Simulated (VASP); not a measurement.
Write the native input for VASP 6.6.1 that does the following.

```
Task                   : md scan
Functional             : PBE
Potentials or basis    : VASP PAW PBE potentials, release 64 (Ba_sv, Te)
Cutoff                 : 300 eV
k mesh                 : 6 × 6 × 6
Occupations            : gaussian, width 0.03 eV
Spin                   : no spin polarisation
Mode name              : optical mode at Gamma along x
Step ang               : 0.01
Start ang              : -0.04
Mode mass amu          : 66.1425
Ladder                 : scan
Ladder role            : point
Ladder axis            : EDIFF
Ladder value           : 1e-08
Further INCAR settings : ALGO = Normal; EDIFF = 1e-08; ISYM = 0; IBRION = 0; POTIM = 1; NSW = 9
```

The structure of BaTe lies in POSCAR:

```
BaTe
1.0
    4.2624660000      0.0000000000      0.0000000000
    0.0000000000      4.2624660000      0.0000000000
    0.0000000000      0.0000000000      4.2624660000
Ba Te
1 1
Direct
   -0.0045198447      0.0000000000      0.0000000000
    0.5048643943      0.5000000000      0.5000000000

    0.0048164211   0.0000000000   0.0000000000
   -0.0051835789   0.0000000000   0.0000000000
```

The cell comes from a database or a generator and needn't be the stable form of this composition.

The input as run:

INCAR

```
GGA = PE
PREC = Accurate
ENCUT = 300
EDIFF = 1E-8
ALGO = Normal
LREAL = F
LASPH = T
ISMEAR = 0
SIGMA = 0.03
ISYM = 0
LWAVE = F
LCHARG = F
IBRION = 0
SMASS = -2
POTIM = 1
NSW = 9
NELMIN = 4
KPAR = 2
```

KPOINTS

```
Automatic mesh
0
Gamma
  6 6 6
  0 0 0
```

Potentials or basis: VASP PAW PBE potentials, release 64 (Ba_sv, Te).

The run is started by

```console
$ cat potpaw_PBE.64/Ba_sv/POTCAR potpaw_PBE.64/Te/POTCAR > POTCAR
$ mpirun -np 2 vasp_std > vasp.out
```

It took 47 s on 2 MPI ranks on Intel(R) Xeon(R) Platinum 8259CL CPU @ 2.50GHz (Skylake/Cascade Lake) (shared host), peak memory 0.21 GiB a rank.
